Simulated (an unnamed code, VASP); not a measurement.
## MnSe in two plane-wave programs

Aim: how closely do two programs agree when they are given the same cell, functional and k mesh? The cell comes out of the VASP series on this material, whose earlier steps may have relaxed, scaled or displaced it; both programs get it as it stands.

Calculated with the unnamed code; plane waves, with VASP 6.6.1 beside it; relaxation of cell and atoms at LDA.

## Step 1: Starting point

The structure is trigonal, space group R-3m (No. 166). Conventional cell: a = 3.663 Å, b = 3.663 Å, c = 9.030 Å, α = 90.00°, β = 90.00°, γ = 120.00°. Se has 6 Mn at 2.60 Å nearest. Nearest to Mn lie 6 Se at 2.60 Å. Farther neighbours and most contacts between anions are not listed.

As a file:

```xyz
4
Lattice="0.0000 2.5905 2.5905 2.5905 0.0000 2.5905 5.2026 5.2026 -0.0216" Properties=species:S:1:pos:R:3 pbc="T T T"
Se    2.5959    2.5959    2.5851
Se    5.1972    5.1972    2.5742
Mn    0.0000    0.0000    0.0000
Mn    2.6013    2.6013   -0.0108
```

## Step 2: VASP: relaxation of cell and atoms, LDA

The relaxed volume is the usual yardstick between codes: its relative difference is about their pressure difference at one cell divided by the bulk modulus.

Lines of VASP's logs that name or quote its potential files are left out.

Input file INCAR:

```
SYSTEM = MnSe
PREC = Accurate
ENCUT = 450
EDIFF = 1E-06
NELM = 100
ISMEAR = 0
SIGMA = 0.03
LREAL = .FALSE.
ALGO = Normal
GGA = CA
NBANDS = 27
ISPIN = 2
MAGMOM = 0 0 4 -4
LMAXMIX = 4
LORBIT = 11
LWAVE = .FALSE.
LCHARG = .FALSE.
KPAR = 4
IBRION = 2
NSW = 50
ISIF = 3
EDIFFG = -0.006
```

Input file POSCAR:

```
MnSe
1.0
    0.0000000000      2.5904636321      2.5904636321
    2.5904636321      0.0000000000      2.5904636321
    5.2025686491      5.2025686491     -0.0216413850
Se Mn
2 2
Direct
    0.5000000000      0.5000000000      0.2500000000
    0.5000000000      0.5000000000      0.7500000000
    0.0000000000      0.0000000000      0.0000000000
    0.0000000000      0.0000000000      0.5000000000
```

Input file KPOINTS:

```
Automatic mesh
0
Gamma
8 8 8
0 0 0
```

Potentials, in the order of the species: Se and Mn_pv (LDA family, release 64).

The run is started by

```bash
> mpirun -np 4 vasp_std
```

Numbers of over 12 decimals in the logs are rounded to 6 here.

Output:

```text
[banner, memory and clock lines left out]
running    4 mpi-ranks, on    1 nodes
 distrk:  each k-point on    1 cores,    4 groups
 distr:  one band on    1 cores,    1 groups

 POSCAR found type information on POSCAR SeMn
 POSCAR found :  2 types and       4 ions
 LDA part: xc-table for (Slater(with rela. corr.)+CA(PZ))
 , standard interpolation
 POSCAR, INCAR and KPOINTS ok, starting setup
 FFT: planning ... GRIDC
 FFT: planning ... GRID_SOFT
 FFT: planning ... GRID
 WAVECAR not read
 entering main loop
       N       E                     dE             d eps       ncg     rms          rms(c)
DAV:   1     0.347688421712E+03    0.34769E+03   -0.19416E+04  7604   0.137E+03
DAV:   2    -0.535744706052E+01   -0.35305E+03   -0.34162E+03  7090   0.395E+02
DAV:   3    -0.298103175181E+02   -0.24453E+02   -0.23896E+02  7980   0.109E+02
DAV:   4    -0.304416844567E+02   -0.63137E+00   -0.62869E+00  7801   0.169E+01
DAV:   5    -0.304501548681E+02   -0.84704E-02   -0.84675E-02  7933   0.229E+00    0.144E+01
DAV:   6    -0.290199624060E+02    0.14302E+01   -0.16944E+01  7677   0.400E+01    0.127E+01
DAV:   7    -0.286876223788E+02    0.33234E+00   -0.35424E+00  7377   0.203E+01    0.706E+00
DAV:   8    -0.286939588705E+02   -0.63365E-02   -0.19338E-01  8243   0.255E+00    0.373E+00
DAV:   9    -0.286730908874E+02    0.20868E-01   -0.55179E-02  8197   0.231E+00    0.614E-01
DAV:  10    -0.286757184201E+02   -0.26275E-02   -0.14329E-02  7545   0.114E+00    0.174E-01
DAV:  11    -0.286759599346E+02   -0.24151E-03   -0.10749E-03  7536   0.207E-01    0.947E-02
DAV:  12    -0.286759745224E+02   -0.14588E-04   -0.17749E-04  7734   0.814E-02    0.587E-02
DAV:  13    -0.286759739919E+02    0.53058E-06   -0.31233E-05  8334   0.429E-02    0.412E-02
DAV:  14    -0.286759783664E+02   -0.43745E-05   -0.16873E-05  7829   0.475E-02    0.981E-03
DAV:  15    -0.286759784930E+02   -0.12657E-06   -0.17083E-06  4959   0.118E-02
   1 F= -.28675978E+02 E0= -.28675837E+02  d E =-.286760E+02  mag=    -0.0000
 curvature:   0.00 expect dE= 0.000E+00 dE for cont linesearch  0.000E+00
 trial: gam= 0.00000 g(F)=  0.302E-59 g(S)=  0.436E-03 ort = 0.000E+00 (trialstep = 0.100E+01)
 search vector abs. value=  0.436E-03
 bond charge predicted
       N       E                     dE             d eps       ncg     rms          rms(c)
DAV:   1    -0.286853305265E+02   -0.93522E-02   -0.15035E-01  7422   0.447E+00    0.898E-01
DAV:   2    -0.286779417754E+02    0.73888E-02   -0.63643E-02  7452   0.291E+00    0.841E-01
DAV:   3    -0.286764990422E+02    0.14427E-02   -0.43624E-03  7452   0.806E-01    0.150E-01
DAV:   4    -0.286762443131E+02    0.25473E-03   -0.13676E-03  8349   0.236E-01    0.947E-02
DAV:   5    -0.286761642113E+02    0.80102E-04   -0.37522E-04  7587   0.185E-01    0.503E-02
DAV:   6    -0.286761552098E+02    0.90015E-05   -0.21958E-05  7396   0.331E-02    0.185E-02
DAV:   7    -0.286761537646E+02    0.14452E-05   -0.22579E-06  6521   0.106E-02    0.462E-03
DAV:   8    -0.286761539084E+02   -0.14379E-06   -0.23810E-07  3828   0.439E-03
   2 F= -.28676154E+02 E0= -.28676012E+02  d E =-.175415E-03  mag=    -0.0000
 trial-energy change:   -0.000175  1 .order   -0.000175   -0.000436    0.000086
 step:   0.8353(harm=  0.8353)  dis= 0.00000  next Energy=   -28.676161 (dE=-0.182E-03)
 reached required accuracy - stopping structural energy minimisation
```

Parts of OUTCAR (step 2):

```text
ion  position               nearest neighbor table
   1  0.500  0.500  0.250-   3 2.60   4 2.60   3 2.60   4 2.60   3 2.60   4 2.60
   2  0.500  0.500  0.750-   3 2.60   4 2.60   3 2.60   4 2.60   4 2.60   3 2.60
   3  0.000  0.000  0.000-   1 2.60   2 2.60   1 2.60   2 2.60   2 2.60   1 2.60
   4  0.000  0.000  0.500-   1 2.60   2 2.60   1 2.60   2 2.60   1 2.60   2 2.60

  LATTYP: Found a trigonal (rhomboedric) cell.
 ALAT       =     6.3806665630
 COS(alpha) =     0.8351750704

 Subroutine GETGRP returns: Found 12 space group operations
 (whereof 12 operations were pure point group operations)

The static configuration has the point symmetry D_3d.

 Found     65 irreducible k-points:

   k-points           NKPTS =     65   k-points in BZ     NKDIM =     65   number of bands    NBANDS=     27

   dimension x,y,z NGX =    28 NGY =   28 NGZ =   54
   dimension x,y,z NGXF=    56 NGYF=   56 NGZF=  108

   ENCUT  =  450.0 eV  33.07 Ry    5.75 a.u.   6.34  6.34 12.73*2*pi/ulx,y,z

   NELECT =      38.0000    total number of electrons

 k-points in reciprocal lattice and weights: Automatic mesh
   0.00000000  0.00000000  0.00000000       0.002
   0.12500000  0.00000000  0.00000000       0.012
   0.25000000  0.00000000  0.00000000       0.012
   0.37500000  0.00000000 -0.00000000       0.012
   0.50000000  0.00000000  0.00000000       0.006
   0.12500000  0.12500000 -0.00000000       0.012
   0.25000000  0.12500000  0.00000000       0.023
   0.37500000  0.12500000 -0.00000000       0.023
   0.50000000  0.12500000  0.00000000       0.023
[...]
0.00000000  0.00000000  0.50000000       0.002
   0.50000000  0.00000000  0.50000000       0.006

 average (electrostatic) potential at core
       1 -57.9128       2 -57.9128       3 -68.4403       4 -68.4403

 E-fermi :   6.9832

 spin component 1
 k-point     1 :       0.0000    0.0000    0.0000
  band No.  band energies     occupation
    ...
     15       5.5165      1.00000
     16       5.5165      1.00000
     17       5.7008      1.00000
     18       5.7540      1.00000
     19       5.7540      1.00000
     20       7.4081      0.00000
     21       7.4081      0.00000
     22       7.5279      0.00000
     23       9.6347      0.00000
     24       9.6661      0.00000
    ...

 k-point     2 :       0.1250    0.0000    0.0000
  band No.  band energies     occupation
    ...
     15       4.5444      1.00000
     16       4.9774      1.00000
     17       5.0549      1.00000
     18       6.3463      1.00000
     19       6.4632      1.00000
     20       7.3602      0.00000
     21       7.6312      0.00000
     22       7.6651      0.00000
     23       8.8684      0.00000
     24       9.0111      0.00000
    ...

 k-point     3 :       0.2500    0.0000    0.0000
  band No.  band energies     occupation
    ...
     15       4.3561      1.00000
     16       4.8054      1.00000
     17       4.8270      1.00000
     18       6.4871      1.00000
     19       6.6732      1.00000
     20       7.1846      0.00000
     21       7.8286      0.00000
     22       7.9359      0.00000
     23       8.7012      0.00000
     24       8.8271      0.00000
    ...

 k-point     4 :       0.3750    0.0000   -0.0000
  band No.  band energies     occupation
    ...
     15       4.1948      1.00000
     16       4.7334      1.00000
     17       4.8217      1.00000
     18       6.0823      1.00000
     19       6.4667      1.00000
     20       7.1368      0.00000
     21       7.9079      0.00000
     22       7.9697      0.00000
     23       9.0539      0.00000
     24       9.3953      0.00000
    ...

 k-point     5 :       0.5000    0.0000    0.0000
  band No.  band energies     occupation
    ...
     15       3.8367      1.00000
     16       4.6292      1.00000
     17       4.8157      1.00000
     18       5.8547      1.00000
     19       6.3622      1.00000
     20       7.0916      0.00000
     21       7.9756      0.00000
     22       8.0959      0.00000
     23       8.3772      0.00000
     24       9.7696      0.00000
    ...

 k-point     6 :       0.1250    0.1250   -0.0000
  band No.  band energies     occupation
    ...
     15       4.2931      1.00000
     16       5.4089      1.00000
     17       5.5644      1.00000
     18       5.6778      1.00000
     19       6.1598      1.00000
     20       7.4090      0.00000
     21       7.6182      0.00000
     22       7.6578      0.00000
     23       8.5136      0.00000
     24       9.5439      0.00000
    ...

  Total        0.0230398      0.0230398      0.0230398     -0.0052684      0.0052684      0.0052684
  in kB        0.5296521      0.5296521      0.5296521     -0.1211123      0.1211123      0.1211123
  external PRESSURE =       0.5296521 kB  Pullay stress =       0.0000000 kB

  energy-cutoff  :      450.00
  volume of cell :       69.69
      direct lattice vectors                 reciprocal lattice vectors
     0.000000000  2.587436292  2.587436292    -0.192867498  0.193615448  0.192867498
     2.587436292  0.000000000  2.587436292     0.193615448 -0.192867498  0.192867498
     5.195019147  5.195019147 -0.020146563     0.096059774  0.096059774 -0.096059774

 POSITION                                       TOTAL-FORCE (eV/Angst)
 -----------------------------------------------------------------------------------
      2.59247      2.59247      2.58240         0.000000     -0.000000     -0.000000
      5.18998      5.18998      2.57233         0.000000     -0.000000     -0.000000
      7.78246      5.19502      2.56729         0.000000     -0.000000     -0.000000
      5.18495      5.18495      5.16480        -0.000000      0.000000      0.000000
 -----------------------------------------------------------------------------------
    total drift:                                0.000000      0.000000      0.000000

  FREE ENERGIE OF THE ION-ELECTRON SYSTEM (eV)
  ---------------------------------------------------
  free  energy   TOTEN  =       -28.6761539084 eV

  energy  without entropy=      -28.6758706928  energy(sigma->0) =      -28.67601230

 reached required accuracy - stopping structural energy minimisation

 total charge
# of ion       s       p       d       tot
------------------------------------------
    1        1.451   2.427   0.055   3.933
    2        1.451   2.427   0.055   3.933
    3        0.247   6.194   5.057  11.498
    4        0.247   6.194   5.057  11.498
--------------------------------------------------
tot          3.396  17.242  10.225  30.863

 magnetization (x)
# of ion       s       p       d       tot
------------------------------------------
    1        0.000   0.000   0.000   0.000
    2        0.000   0.000   0.000   0.000
    3        0.008   0.009   3.829   3.846
    4       -0.008  -0.009  -3.829  -3.846
--------------------------------------------------
tot          0.000   0.000   0.000   0.000

[... 1 further part left out ...]
```

The magnetic state follows from one typed start and may not be the lowest. The run keeps the 12 symmetry operations of its start, so it cannot find a distortion of lower symmetry.

[end of part 1 of 2]

[Lines on the potential files, build, host, timing and source positions are cut from VASP's logs without a mark.]

[Logs are printed without paths, hosts, clocks, repeated set-up lines and the standing remarks that a program may print on its own settings, such as how far it seeks lower states.]

[Hosts, paths, dates, database ids (printed as entryN), source tags and the programs' standing remarks are cut or masked in the printed files.]
